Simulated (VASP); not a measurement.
# NdAl (Pm-3m) in VASP: single point with r2SCAN

Aim: the single point of NdAl with r2SCAN.

All numbers are computed with VASP 6.6.1; they aren't measurements. Logs are shortened: lines on timing, memory, paths and dates and some standing lists are left out, and cuts for length are marked.

## 1. The cell of the first run

Symmetry: Pm-3m, No. 221, cubic system. The conventional cell has a = 3.730 Å, b = 3.730 Å, c = 3.730 Å, α = 90.00°, β = 90.00°, γ = 90.00°. Nd (site symmetry m-3m) has 8 Al at 3.23 Å and 6 Nd at 3.73 Å within 4.2 Å. Al (site symmetry m-3m) has 8 Nd at 3.23 Å and 6 Al at 3.73 Å within 4.2 Å.

## 2. Single point, r2SCAN, collinear spin, ferromagnetic start

Contents of POSCAR:

```
NdAl
1.0
    3.7300000000      0.0000000000      0.0000000000
    0.0000000000      3.7300000000      0.0000000000
    0.0000000000      0.0000000000      3.7300000000
Nd Al
1 1
Direct
    0.5000000000      0.5000000000      0.5000000000
    0.0000000000      0.0000000000      0.0000000000
```

Contents of INCAR.step1:

```
SYSTEM = NdAl
PREC = Accurate ; ENCUT = 520
ISMEAR = -1 ; SIGMA = 0.05
LREAL = .False. ; LASPH = .True.
NELM = 150 ; ISPIN = 2
MAGMOM = 3 0 ; LMAXMIX = 6
NBANDS = 20 ; GGA = PE
ALGO = Normal ; EDIFF = 1E-4
LWAVE = .True. ; LCHARG = .False.
```

Contents of INCAR.step2:

```
SYSTEM = NdAl
PREC = Accurate ; ENCUT = 520
EDIFF = 1E-7 ; ISMEAR = -1
SIGMA = 0.05 ; LREAL = .False.
LASPH = .True. ; NELM = 150
ALGO = Normal ; ISIF = 2
LWAVE = .False. ; LCHARG = .True.
ISPIN = 2 ; MAGMOM = 3 0
LORBIT = 11 ; LMAXMIX = 6
METAGGA = R2SCAN ; LMIXTAU = .True.
LELF = .True. ; LVHAR = .True.
NBANDS = 20 ; ISTART = 1
```

Contents of KPOINTS:

```
regular mesh
0
Gamma
  11 11 11
  0 0 0
```

Potentials or basis: VASP PAW PBE potentials, release 64 (Nd, Al).

The run is started by

```bash
> cat potpaw_PBE.64/Nd/POTCAR potpaw_PBE.64/Al/POTCAR > POTCAR
> cp INCAR.step1 INCAR
> mpirun -np 1 vasp_std > vasp.out
> cp INCAR.step2 INCAR
> mpirun -np 1 vasp_std > vasp.out
```

OUTCAR:

```text
SYSTEM = NdAl
   PREC = Accurate
   ENCUT = 520
   EDIFF = 1E-7
   ISMEAR = -1
   LREAL = .False.
   LASPH = .True.
   NELM = 150
   ISIF = 2
   ISPIN = 2
   LORBIT = 11
   METAGGA = R2SCAN
   ISTART = 1

 ion  position               nearest neighbor table
   1  0.500  0.500  0.500-   2 3.23   2 3.23   2 3.23   2 3.23   2 3.23   2 3.23   2 3.23   2 3.23

   2  0.000  0.000  0.000-   1 3.23   1 3.23   1 3.23   1 3.23   1 3.23   1 3.23   1 3.23   1 3.23

  LATTYP: Found a simple cubic cell.
 ALAT       =     3.7300000000

  Lattice vectors:

 A1 = (   3.7300000000,   0.0000000000,   0.0000000000)
 A2 = (   0.0000000000,   3.7300000000,   0.0000000000)
 A3 = (   0.0000000000,   0.0000000000,   3.7300000000)

Analysis of symmetry for initial positions (statically):
=====================================================================
 Subroutine PRICEL returns:
 Original cell was already a primitive cell.

 Routine SETGRP: Setting up the symmetry group for a
 simple cubic supercell.

 Subroutine GETGRP returns: Found 48 space group operations
 (whereof 48 operations were pure point group operations)
 out of a pool of 48 trial point group operations.

The static configuration has the point symmetry O_h .

Analysis of symmetry for dynamics (positions and initial velocities):
=====================================================================
 Subroutine PRICEL returns:
 Original cell was already a primitive cell.

 Routine SETGRP: Setting up the symmetry group for a
 simple cubic supercell.

 Subroutine GETGRP returns: Found 48 space group operations
 (whereof 48 operations were pure point group operations)
 out of a pool of 48 trial point group operations.

The dynamic configuration has the point symmetry O_h .

Analysis of structural, dynamic, and magnetic symmetry:
=====================================================================
 Subroutine PRICEL returns:
 Original cell was already a primitive cell.

 Routine SETGRP: Setting up the symmetry group for a
 simple cubic supercell.

 Subroutine GETGRP returns: Found 48 space group operations
 (whereof 48 operations were pure point group operations)
 out of a pool of 48 trial point group operations.

The overall configuration has the point symmetry O_h .

 Subroutine INISYM returns: Found 48 space group operations
 (whereof 48 operations are pure point group operations),
 and found     1 'primitive' translations

----------------------------------------------------------------------------------------

                                     Primitive cell

  volume of cell :      51.8951

  direct lattice vectors                    reciprocal lattice vectors
     3.730000000  0.000000000  0.000000000     0.268096515  0.000000000  0.000000000
     0.000000000  3.730000000  0.000000000     0.000000000  0.268096515  0.000000000
     0.000000000  0.000000000  3.730000000     0.000000000  0.000000000  0.268096515

  length of vectors
     3.730000000  3.730000000  3.730000000     0.268096515  0.268096515  0.268096515

  position of ions in fractional coordinates (direct lattice)
     0.500000000  0.500000000  0.500000000
     0.000000000  0.000000000  0.000000000

  ion indices of the primitive-cell ions
   primitive index   ion index
                 1           1
                 2           2

----------------------------------------------------------------------------------------

 KPOINTS: regular mesh

Automatic generation of k-mesh.
 Grid dimensions read from file:
 generate k-points for:   11   11   11

 Generating k-lattice:

  Cartesian coordinates                     Fractional coordinates (reciprocal lattice)
     0.024372410  0.000000000  0.000000000     0.090909091  0.000000000  0.000000000
     0.000000000  0.024372410  0.000000000     0.000000000  0.090909091  0.000000000
     0.000000000  0.000000000  0.024372410     0.000000000  0.000000000  0.090909091

  Length of vectors
     0.024372410  0.024372410  0.024372410

  Shift w.r.t. Gamma in fractional coordinates (k-lattice)
     0.000000000  0.000000000  0.000000000

 Subroutine IBZKPT returns following result:
 ===========================================

 Found     56 irreducible k-points:

 Following reciprocal coordinates:
            Coordinates               Weight
  0.000000  0.000000  0.000000      1.000000
  0.090909  0.000000  0.000000      6.000000
  0.181818  0.000000  0.000000      6.000000
  0.272727  0.000000  0.000000      6.000000
  0.363636  0.000000  0.000000      6.000000
  0.454545  0.000000  0.000000      6.000000
[... 16 lines left out ...]
  0.181818  0.090909  0.090909     24.000000
  0.272727  0.090909  0.090909     24.000000
 [... further k-points ...]
   k-points           NKPTS =     56   k-points in BZ     NKDIM =     56   number of bands    NBANDS=     20
   number of dos      NEDOS =    301   number of ions     NIONS =      2
   total plane-waves  NPLWV =  21952
   dimension x,y,z NGX =    28 NGY =   28 NGZ =   28
   dimension x,y,z NGXF=    56 NGYF=   56 NGZF=   56
   ions per type =               1   1
   NGX,Y,Z   is equivalent  to a cutoff of  12.48, 12.48, 12.48 a.u.
   NGXF,Y,Z  is equivalent  to a cutoff of  24.96, 24.96, 24.96 a.u.
 SYSTEM =  NdAl
   PREC   = accura    normal or accurate (medium, high low for compatibility)
   ISTART =      1    job   : 0-new  1-cont  2-samecut
   ICHARG =      0    charge: 1-file 2-atom 10-const
   ISPIN  =      2    spin polarized calculation?
   LNONCOLLINEAR =      F non collinear calculations
   LSORBIT =      F    spin-orbit coupling
   LASPH  =      T    aspherical Exc in radial PAW
   ENCUT  =  520.0 eV  38.22 Ry    6.18 a.u.   6.94  6.94  6.94*2*pi/ulx,y,z
   NELM   =    150;   NELMIN=  2; NELMDL=  0     # of ELM steps
   EDIFF  = 0.1E-06   stopping-criterion for ELM
   LREAL  =      F    real-space projection
   EDIFFG = 0.1E-05   stopping-criterion for IOM
   NSW    =      0    number of steps for IOM
   IBRION =     -1    ionic relax: 0-MD 1-quasi-New 2-CG
   NFREE  =      0    steps in history (QN), initial steepest desc. (CG)
   ISIF   =      2    stress and relaxation
   ISYM   =      2    0-nonsym 1-usesym 2-fastsym
   POTIM  = 0.5000    time-step for ionic-motion
   TEBEG  =    0.0;   TEEND  =   0.0 temperature during run
   PSTRESS=    0.0 pullay stress
   NELECT =      17.0000    total number of electrons
   NUPDOWN=      -1.0000    fix difference up-down
   EMIN   =  10.00;   EMAX   =-10.00  energy-range for DOS
   EFERMI =   0.00;   METHOD = LEGACY
   ISMEAR =    -1;   SIGMA  =   0.05  broadening in eV -4-tet -1-fermi 0-gaus
   EFERMI_NEDOS =   21; number of points for ismear=-14 and -15
   IALGO  =     38    algorithm
   IMIX   =      4    mixing-type and parameters
     AMIX     =   0.40;   BMIX     =  1.00
     AMIX_MAG =   1.60;   BMIX_MAG =  1.00
  volume/ion in A,a.u.               =      25.95       175.10
  Fermi-wavevector in a.u.,A,eV,Ry     =   1.128537  2.132625 17.328309  1.273595
  Thomas-Fermi vector in A             =   2.265227
   LORBIT       =     11    0 simple, 1 ext, 2 COOP (PROOUT), +10 PAW based schemes
   METAGGA = R2SCAN    functional components
   LHFCALC =     F    Hartree Fock is set to
   AEXX    =    0.0000 exact exchange contribution
   IVDW    =     0    specifies the selected vdW correction
   LEPSILON=     F    determine dielectric tensor
   LRPA    =     F    only Hartree local field effects (RPA)
 spin polarized calculation
  energy-cutoff  :      520.00
  volume of cell :       51.90
 maximum number of plane-waves:      1415
 NGX is ok and might be reduce to    28
   NGX = 13   NGY = 13   NGZ = 13

 number of electron      17.0000011 magnetization       3.9215411

 Free energy of the ion-electron system (eV)
  ---------------------------------------------------
  ext. energy  EPLUGINS =         0.00000000
  ---------------------------------------------------
  free energy    TOTEN  =       -40.39263324 eV

  energy without entropy =      -40.33174088  energy(sigma->0) =      -40.36218706

 E-fermi :   5.2425     XC(G=0): -10.5334

 val. band max:        5.2416667512   @ k =   0.4545   0.0000   0.0000
 cond. band min:       5.2470785833   @ k =   0.4545   0.0909   0.0000
 fundamental gap:      0.0054118321
 Fermi energy:         5.2424508996

 spin component 1

 k-point     1 :       0.0000    0.0000    0.0000
  band No.  band energies     occupation
      1     -32.8847      1.00000
      2     -13.4574      1.00000
      3     -13.4563      1.00000
      4     -13.4563      1.00000
      5      -2.0120      1.00000
      6       4.4639      1.00000
[... 12 lines left out ...]
     19       9.9016      0.00000
     20       9.9048      0.00000
[... 507 lines left out ...]
 k-point    24 :       0.2727    0.0909    0.0909
  band No.  band energies     occupation
      1     -32.8544      1.00000
      2     -13.8141      1.00000
      3     -13.4720      1.00000
      4     -13.4635      1.00000
      5      -0.7484      1.00000
      6       3.7735      1.00000
[... 12 lines left out ...]
     19      12.2203      0.00000
     20      12.3532      0.00000

 [... further k-points ...]

 spin component 2

 k-point     1 :       0.0000    0.0000    0.0000
  band No.  band energies     occupation
      1     -31.0678      1.00000
      2     -12.0825      1.00000
      3     -12.0825      1.00000
      4     -12.0823      1.00000
      5      -1.6511      1.00000
      6       5.6212      0.00051
[... 12 lines left out ...]
     19      10.6977      0.00000
     20      10.6977      0.00000
[... 507 lines left out ...]
 k-point    24 :       0.2727    0.0909    0.0909
  band No.  band energies     occupation
      1     -31.0351      1.00000
      2     -12.4622      1.00000
      3     -12.0953      1.00000
      4     -12.0847      1.00000
      5      -0.4026      1.00000
      6       4.4273      1.00000
[... 12 lines left out ...]
     19      12.9719      0.00000
     20      13.0254      0.00000

 [... further k-points ...]

------------------------ aborting loop because EDIFF is reached ----------------------------------------

  FORCE on cell =-STRESS in cart. coord.  units (eV):
  Direction    XX          YY          ZZ          XY          YZ          ZX
  --------------------------------------------------------------------------------------
  -------------------------------------------------------------------------------------
  Total        0.3692360      0.3692360      0.3692360     -0.0000000     -0.0000000      0.0000000
  in kB       11.3995601     11.3995601     11.3995601     -0.0000000     -0.0000000      0.0000000
  external PRESSURE =      11.3995601 kB  Pullay stress =       0.0000000 kB

 VOLUME and BASIS-vectors are now :
 -----------------------------------------------------------------------------
  energy-cutoff  :      520.00
  volume of cell :       51.90
      direct lattice vectors                 reciprocal lattice vectors
     3.730000000  0.000000000  0.000000000     0.268096515  0.000000000  0.000000000
     0.000000000  3.730000000  0.000000000     0.000000000  0.268096515  0.000000000
     0.000000000  0.000000000  3.730000000     0.000000000  0.000000000  0.268096515

 POSITION                                       TOTAL-FORCE (eV/Angst)
 -----------------------------------------------------------------------------------
      1.86500      1.86500      1.86500         0.000000      0.000000      0.000000
      0.00000      0.00000      0.00000         0.000000      0.000000      0.000000
 -----------------------------------------------------------------------------------
    total drift:                                0.000000      0.000000      0.000000

  FREE ENERGIE OF THE ION-ELECTRON SYSTEM (eV)
  ---------------------------------------------------
  free  energy   TOTEN  =       -40.3926332391 eV

  energy  without entropy=      -40.3317408795  energy(sigma->0) =      -40.36218706

 total charge

# of ion       s       p       d       f       tot
--------------------------------------------------
    1        2.016   5.383   0.489   3.316  11.204
    2        0.472   0.345   0.000   0.000   0.817
--------------------------------------------------
tot          2.488   5.727   0.489   3.316  12.021

 magnetization (x)

# of ion       s       p       d       f       tot
--------------------------------------------------
    1       -0.018  -0.239   0.140   3.270   3.153
    2       -0.019   0.010   0.000   0.000  -0.009
--------------------------------------------------
tot         -0.037  -0.229   0.140   3.270   3.143
```

Wall time 8.5 min (1 thread of Intel Xeon Platinum 8259CL at 2.50GHz (Skylake/Cascade Lake), shared host); peak memory 0.26 GiB.

Results:

```yaml
Free_energy: -40.3926 eV
Pressure: 1.1 GPa
Net_moment: 3.92 μB per cell
Site_moments: Nd +3.15; Al -0.01 μB
Valence_electrons_inside_the_program's_atomic_spheres: Nd 11.20; Al 0.82
```

Caveat: the magnetic or orbital state may not be the lowest; the PAW data sets were made with another functional, which shifts forces and pressure a little; spin-orbit coupling is left out, which moves the levels of the heavy elements; semilocal functionals describe open f shells poorly, which spoils levels, moments and volumes. The state reached can hang on the start; a lower one may exist.
